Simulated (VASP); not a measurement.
# LiVP2HO8 (P1) in VASP: a series of runs

Runs on LiVP2HO8. Level: PBEsol. Tasks: single point.

All numbers are computed with VASP 6.6.1; they aren't measurements. Logs are shortened: lines on timing, memory, paths and dates and some standing lists are left out, and cuts for length are marked.

**1. The cell of the first run**

The typed cell holds 26 atoms: a = 4.801 Å, b = 7.892 Å, c = 7.368 Å, α = 90.00°, β = 105.04°, γ = 90.00°.

**2. Single point, PBEsol, collinear spin, ferromagnetic start**

Input file INCAR:

```
PREC = Accurate
ENCUT = 520
EDIFF = 1E-6
ISMEAR = -1
SIGMA = 0.05
LREAL = Auto
LASPH = T
NELM = 150
ALGO = Normal
ISIF = 2
LWAVE = F
LCHARG = T
ISPIN = 2
MAGMOM = 0 0 1.5 1.5 0 0 0 0 0 0 0 0 0 0 0 0 0 0 0 0 0 0 0 0 0 0
LORBIT = 11
LMAXMIX = 4
GGA = PS
LELF = T
LVHAR = T
NBANDS = 98
```

Input file KPOINTS:

```
regular mesh
0
Gamma
  2 1 1
```

Input file POSCAR:

```
LiVP2HO8
1.0
    4.8014430000      0.0000000000      0.0000000000
    0.0000000000      7.8918430000      0.0000000000
   -1.9121040000      0.0000000000      7.1160200000
Li V H P O
2 2 2 4 16
Direct
    0.8550172452      0.3782513159      0.3896841212
    0.1052718245      0.8416918583      0.5483261711
    0.2612759578      0.4982993199      0.7744357098
    0.7420070864      1.0026681980      0.2440268577
    0.2939519645      0.4960945118      0.2685489923
    0.7552686150      0.0149521474      0.7301272340
    0.8762823650      0.3503490883      0.0101039626
    0.1246163773      0.8555162590      0.9852698559
    0.3778008124      0.1386114752      0.5160749970
    0.6211194746      0.6510393073      0.4986495260
    0.8853531267      0.5593623695      0.6087391548
    0.7751328707      0.1813771511      0.0783724610
    0.9151596973      0.8432884435      0.1122256542
    0.0106840021      0.4486151080      0.1861293251
    0.1226458952      0.0383687309      0.3970899463
    0.2577058985      0.3047703813      0.5720191905
    1.0094232689      0.9580398394      0.8057031880
    0.0566056279      0.3334075450      0.8599891512
    0.3906858011      0.6741010940      0.6071090300
    0.5218438428      0.0309813563      0.6826006672
    0.2258037569      0.6779658440      0.9341457725
    0.3986227595      0.9532120697      0.1069839601
    0.5040942442      0.5430670630      0.3204740852
    0.5932223531      0.1657280815      0.3919887802
    0.7128765501      0.8187821273      0.4255187591
    0.6123918441      0.4512253982      0.9033841951
```

Potentials or basis: VASP PAW PBE potentials, release 64 (Li_sv, V_sv, H, P, O).

Command:

```sh
> cat potpaw_PBE.64/Li_sv/POTCAR potpaw_PBE.64/V_sv/POTCAR potpaw_PBE.64/H/POTCAR potpaw_PBE.64/P/POTCAR potpaw_PBE.64/O/POTCAR > POTCAR
> mpirun -np 1 vasp_std > vasp.out
```

OUTCAR:

```text
PREC = Accurate
   ENCUT = 520
   EDIFF = 1E-6
   ISMEAR = -1
   LREAL = Auto
   LASPH = T
   NELM = 150
   ISIF = 2
   ISPIN = 2
   LORBIT = 11
   GGA = PS

 ion  position               nearest neighbor table
   1  0.855  0.378  0.390-  14 1.92  23 2.08  24 2.10  16 2.13  11 2.13  10 2.65
   2  0.105  0.842  0.548-  19 1.87  25 1.88  15 1.93  17 2.26  10 2.71   9 2.72
   3  0.261  0.498  0.774-  26 1.75  18 1.84  21 1.88  11 1.96  19 2.06  16 2.13
   4  0.742  0.003  0.244-  22 1.74  12 1.90  15 1.90  13 1.91  24 1.94  25 2.00
   5  0.294  0.496  0.269-  23 1.05  14 1.39
   6  0.755  0.015  0.730-  20 1.09  17 1.28
   7  0.876  0.350  0.010-  14 1.51  26 1.53  12 1.55  18 1.58
   8  0.125  0.856  0.985-  17 1.53  13 1.54  21 1.56  22 1.59
   9  0.378  0.139  0.516-  20 1.50  15 1.53  16 1.53  24 1.56   2 2.72
  10  0.621  0.651  0.499-  11 1.50  19 1.53  25 1.54  23 1.54   1 2.65   2 2.71
  11  0.885  0.559  0.609-  10 1.50   3 1.96   1 2.13
  12  0.775  0.181  0.078-   7 1.55   4 1.90
  13  0.915  0.843  0.112-   8 1.54   4 1.91
  14  0.011  0.449  0.186-   5 1.39   7 1.51   1 1.92
  15  0.123  0.038  0.397-   9 1.53   4 1.90   2 1.93
  16  0.258  0.305  0.572-   9 1.53   1 2.13   3 2.13
  17  0.009  0.958  0.806-   6 1.28   8 1.53   2 2.26
  18  0.057  0.333  0.860-   7 1.58   3 1.84
  19  0.391  0.674  0.607-  10 1.53   2 1.87   3 2.06
  20  0.522  0.031  0.683-   6 1.09   9 1.50
  21  0.226  0.678  0.934-   8 1.56   3 1.88
  22  0.399  0.953  0.107-   8 1.59   4 1.74
  23  0.504  0.543  0.320-   5 1.05  10 1.54   1 2.08
  24  0.593  0.166  0.392-   9 1.56   4 1.94   1 2.10
  25  0.713  0.819  0.426-  10 1.54   2 1.88   4 2.00
  26  0.612  0.451  0.903-   7 1.53   3 1.75

  LATTYP: Found a simple monoclinic cell.
 ALAT       =     4.8014430000
 B/A-ratio  =     1.6436398391
 C/A-ratio  =     1.5346299554
 COS(beta)  =    -0.2594992227

  Lattice vectors:

 A1 = (   4.8014430000,   0.0000000000,   0.0000000000)
 A2 = (   0.0000000000,   7.8918430000,   0.0000000000)
 A3 = (  -1.9121040000,   0.0000000000,   7.1160200000)

Analysis of symmetry for initial positions (statically):
=====================================================================
 Subroutine PRICEL returns:
 Original cell was already a primitive cell.

 Routine SETGRP: Setting up the symmetry group for a
 simple monoclinic supercell.

 Subroutine GETGRP returns: Found  1 space group operations
 (whereof  1 operations were pure point group operations)
 out of a pool of  4 trial point group operations.

The static configuration has the point symmetry C_1 .

Analysis of symmetry for dynamics (positions and initial velocities):
=====================================================================
 Subroutine PRICEL returns:
 Original cell was already a primitive cell.

 Routine SETGRP: Setting up the symmetry group for a
 simple monoclinic supercell.

 Subroutine GETGRP returns: Found  1 space group operations
 (whereof  1 operations were pure point group operations)
 out of a pool of  4 trial point group operations.

The dynamic configuration has the point symmetry C_1 .

Analysis of structural, dynamic, and magnetic symmetry:
=====================================================================
 Subroutine PRICEL returns:
 Original cell was already a primitive cell.

 Routine SETGRP: Setting up the symmetry group for a
 simple monoclinic supercell.

 Subroutine GETGRP returns: Found  1 space group operations
 (whereof  1 operations were pure point group operations)
 out of a pool of  4 trial point group operations.

The overall configuration has the point symmetry C_1 .

 Subroutine INISYM returns: Found  1 space group operations
 (whereof  1 operations are pure point group operations),
 and found     1 'primitive' translations

[... 98 lines left out ...]
            Coordinates               Weight
  0.000000  0.000000  0.000000      1.000000
  0.500000  0.000000  0.000000      1.000000
   k-points           NKPTS =      2   k-points in BZ     NKDIM =      2   number of bands    NBANDS=     98
   number of dos      NEDOS =    301   number of ions     NIONS =     26
   total plane-waves  NPLWV = 120960
   dimension x,y,z NGX =    36 NGY =   60 NGZ =   56
   dimension x,y,z NGXF=    72 NGYF=  120 NGZF=  112
   ions per type =               2   2   2   4  16
   NGX,Y,Z   is equivalent  to a cutoff of  12.46, 12.64, 12.63 a.u.
   NGXF,Y,Z  is equivalent  to a cutoff of  24.93, 25.28, 25.27 a.u.
 SYSTEM =  unknown system
   PREC   = accura    normal or accurate (medium, high low for compatibility)
   ISTART =      0    job   : 0-new  1-cont  2-samecut
   ICHARG =      2    charge: 1-file 2-atom 10-const
   ISPIN  =      2    spin polarized calculation?
   LNONCOLLINEAR =      F non collinear calculations
   LSORBIT =      F    spin-orbit coupling
   LASPH  =      T    aspherical Exc in radial PAW
   ENCUT  =  520.0 eV  38.22 Ry    6.18 a.u.   8.93 14.67 13.70*2*pi/ulx,y,z
   NELM   =    150;   NELMIN=  2; NELMDL= -5     # of ELM steps
   EDIFF  = 0.1E-05   stopping-criterion for ELM
   LREAL  =      T    real-space projection
   EDIFFG = 0.1E-04   stopping-criterion for IOM
   NSW    =      0    number of steps for IOM
   IBRION =     -1    ionic relax: 0-MD 1-quasi-New 2-CG
   NFREE  =      0    steps in history (QN), initial steepest desc. (CG)
   ISIF   =      2    stress and relaxation
   ISYM   =      2    0-nonsym 1-usesym 2-fastsym
   POTIM  = 0.5000    time-step for ionic-motion
   TEBEG  =    0.0;   TEEND  =   0.0 temperature during run
   PSTRESS=    0.0 pullay stress
   NELECT =     150.0000    total number of electrons
   NUPDOWN=      -1.0000    fix difference up-down
   EMIN   =  10.00;   EMAX   =-10.00  energy-range for DOS
   EFERMI =   0.00;   METHOD = LEGACY
   ISMEAR =    -1;   SIGMA  =   0.05  broadening in eV -4-tet -1-fermi 0-gaus
   EFERMI_NEDOS =   21; number of points for ismear=-14 and -15
   IALGO  =     38    algorithm
   IMIX   =      4    mixing-type and parameters
     AMIX     =   0.40;   BMIX     =  1.00
     AMIX_MAG =   1.60;   BMIX_MAG =  1.00
  volume/ion in A,a.u.               =      10.37        69.99
  Fermi-wavevector in a.u.,A,eV,Ry     =   1.346406  2.544339 24.664775  1.812810
  Thomas-Fermi vector in A             =   2.474241
   LORBIT       =     11    0 simple, 1 ext, 2 COOP (PROOUT), +10 PAW based schemes
   GGA     = PS    functional components
   LHFCALC =     F    Hartree Fock is set to
   AEXX    =    0.0000 exact exchange contribution
   IVDW    =     0    specifies the selected vdW correction
   LEPSILON=     F    determine dielectric tensor
   LRPA    =     F    only Hartree local field effects (RPA)
 spin polarized calculation
  energy-cutoff  :      520.00
  volume of cell :      269.64
 maximum number of plane-waves:      7266
 NGX is ok and might be reduce to    36
   NGX = 17   NGY = 29   NGZ = 27

 number of electron     149.9999994 magnetization       1.0354614

 Free energy of the ion-electron system (eV)
  ---------------------------------------------------
  ext. energy  EPLUGINS =         0.00000000
  ---------------------------------------------------
  free energy    TOTEN  =      -191.25392385 eV

  energy without entropy =     -191.17450346  energy(sigma->0) =     -191.21421366

 E-fermi :   3.7694     XC(G=0): -10.1715

 val. band max:        3.7677191651   @ k =   0.0000   0.0000   0.0000
 cond. band min:       3.8426271738   @ k =   0.5000   0.0000   0.0000
 fundamental gap:      0.0749080087
 Fermi energy:         3.7693892321

 spin component 1

 k-point     1 :       0.0000    0.0000    0.0000
  band No.  band energies     occupation
      1     -62.3740      1.00000
      2     -62.1907      1.00000
      3     -40.1533      1.00000
      4     -40.1492      1.00000
      5     -36.5886      1.00000
      6     -36.5020      1.00000
[... 169 lines left out ...]
     86      10.1947      0.00000
     87      10.6066      0.00000
 Fermi energy:         3.7693892321

 spin component 2

 k-point     1 :       0.0000    0.0000    0.0000
  band No.  band energies     occupation
      1     -62.1217      1.00000
      2     -61.3901      1.00000
      3     -40.1529      1.00000
      4     -40.1493      1.00000
      5     -36.4212      1.00000
      6     -35.9916      1.00000
[... 169 lines left out ...]
     86      10.2265      0.00000
     87      10.6301      0.00000
 [bands above 87 left out]

------------------------ aborting loop because EDIFF is reached ----------------------------------------

  FORCE on cell =-STRESS in cart. coord.  units (eV):
  Direction    XX          YY          ZZ          XY          YZ          ZX
  --------------------------------------------------------------------------------------
  -------------------------------------------------------------------------------------
  Total        9.4977383      1.7027208      4.7110457     -0.8969453     -1.4643767      8.0311344
  in kB       56.4343345     10.1173471     27.9924249     -5.3295331     -8.7011375     47.7199636
  external PRESSURE =      31.5147022 kB  Pullay stress =       0.0000000 kB

 VOLUME and BASIS-vectors are now :
 -----------------------------------------------------------------------------
  energy-cutoff  :      520.00
  volume of cell :      269.64
      direct lattice vectors                 reciprocal lattice vectors
     4.801443000  0.000000000  0.000000000     0.208270722  0.000000000  0.055963204
     0.000000000  7.891843000  0.000000000     0.000000000  0.126713114  0.000000000
    -1.912104000  0.000000000  7.116020000     0.000000000  0.000000000  0.140527992

 POSITION                                       TOTAL-FORCE (eV/Angst)
 -----------------------------------------------------------------------------------
      3.36020      2.98510      2.77300        -0.067359     -0.217086      0.147978
     -0.54300      6.64250      3.90190         0.135527      0.244793      0.789151
     -0.22630      3.93250      5.51090        -0.779663      0.344329     -1.286750
      3.09610      0.02106      1.73650         0.143148      0.000362     -0.306606
      0.89790      3.91510      1.91100        -0.333278      0.167438     -0.210500
      2.23030      0.11800      5.19560        -0.154014     -0.482911      0.472400
[... 18 lines left out ...]
      2.60920      6.46170      3.02800         0.054582      0.368789      0.428886
      1.21300      3.56100      6.42850        -0.482985      0.135195     -0.389335
 -----------------------------------------------------------------------------------
    total drift:                               -0.000832      0.001388     -0.000053

  FREE ENERGIE OF THE ION-ELECTRON SYSTEM (eV)
  ---------------------------------------------------
  free  energy   TOTEN  =      -191.2539238513 eV

  energy  without entropy=     -191.1745034618  energy(sigma->0) =     -191.21421366

 total charge

# of ion       s       p       d       tot
------------------------------------------
    1        2.016   0.052   0.000   2.068
    2        2.024   0.068   0.000   2.093
    3        2.277   6.335   2.912  11.524
    4        2.285   6.364   2.928  11.577
    5        0.500   0.119   0.000   0.619
    6        0.482   0.117   0.000   0.599
[... 18 lines left out ...]
   25        1.551   3.630   0.000   5.182
   26        1.569   3.628   0.000   5.197
--------------------------------------------------
tot         38.194  76.897   5.841 120.932

 magnetization (x)

# of ion       s       p       d       tot
------------------------------------------
    1        0.000   0.000   0.000   0.000
    2        0.000  -0.000   0.000  -0.000
    3        0.001   0.001   0.062   0.063
    4        0.006   0.008   0.925   0.939
    5        0.000   0.000   0.000   0.000
    6       -0.000   0.000   0.000   0.000
[... 18 lines left out ...]
   25       -0.001   0.004   0.000   0.003
   26        0.000   0.001   0.000   0.002
--------------------------------------------------
tot          0.009  -0.040   0.987   0.955
```

It took 24 min on 1 thread of Intel Xeon 8259CL, shared host; peak memory 0.5 GiB.

What came out:

```
Free energy                                           : -191.2539 eV
Largest force                                         : 1.826 eV/Å
Net moment                                            : 1.04 μB per cell
Site moments                                          : Li +0.00, -0.00; V +0.06, +0.94; H +0.00; P +0.00, +0.01 (each value once); O +0.00, -0.00, -0.01, -0.03 (each value once) μB
Valence electrons inside the program's atomic spheres : Li 2.07, 2.09; V 11.52, 11.58; H 0.62, 0.60; P 2.43, 2.38, 2.46 (each value once); O 5.21, 5.14, 5.13, 5.18, 5.16, 5.11, 5.24, 5.15, 5.20 (each value once)
```

Forces on the atoms (eV/Å):
```
Li  -0.067 -0.217  0.148
Li   0.136  0.245  0.789
V   -0.780  0.344 -1.287
V    0.143  0.000 -0.307
H   -0.333  0.167 -0.210
H   -0.154 -0.483  0.472
P    0.399 -1.063  0.956
P    0.073  0.466 -0.467
P    0.501  1.361 -0.317
P   -0.643  0.782 -1.519
O    0.778 -0.552  0.459
O    0.656  0.454 -0.936
O    0.668 -0.612 -0.542
O    0.770  0.197  0.430
O   -0.628 -0.502 -0.100
O    0.169  0.945 -0.031
O    0.652 -0.756  0.147
O   -0.443 -0.372  1.592
O    0.043 -0.394  0.371
O   -0.267 -0.174  0.806
O   -0.333  0.369  0.349
O   -1.220 -0.835 -0.897
O    0.274 -0.619 -0.165
O    0.035  0.744  0.218
O    0.055  0.369  0.429
O   -0.483  0.135 -0.389
```

Levels at points of the mesh, in eV from the Fermi level:
Spin up:
```csv
k point,band 73,band 74,band 75,band 76,band 77,band 78,band 79,band 80
"(0.00, 0.00, 0.00)",-2.08,-1.91,-0.18,0.00,0.24,0.25,0.42,0.59
"(0.50, 0.00, 0.00)",-2.28,-2.07,-0.06,-0.05,0.18,0.45,0.53,0.76
```
Spin down:
| k point | band 71 | band 72 | band 73 | band 74 | band 75 | band 76 | band 77 | band 78 |
| --- | --- | --- | --- | --- | --- | --- | --- | --- |
| (0.00, 0.00, 0.00) | -2.37 | -2.26 | -2.07 | -1.91 | -0.06 | 0.35 | 0.68 | 0.89 |
| (0.50, 0.00, 0.00) | -2.39 | -2.35 | -2.27 | -2.07 | 0.07 | 0.44 | 0.69 | 0.89 |

Caveat: the k points lie up to 0.88 Å⁻¹ apart; the cutoff is under 1.25 times the usual one of these potentials, so pressure, stress and relaxed cells hold a basis-set (Pulay) error; the PAW data sets were made with another functional, which shifts forces and pressure a little; semilocal functionals often make such compounds metallic where correlation or magnetic order opens a gap, which also shifts bond lengths. With open d or f shells a metallic result of PBEsol can be an artefact of self-interaction; +U or a hybrid may open a gap.

(Part 1 of 2 ends here.)
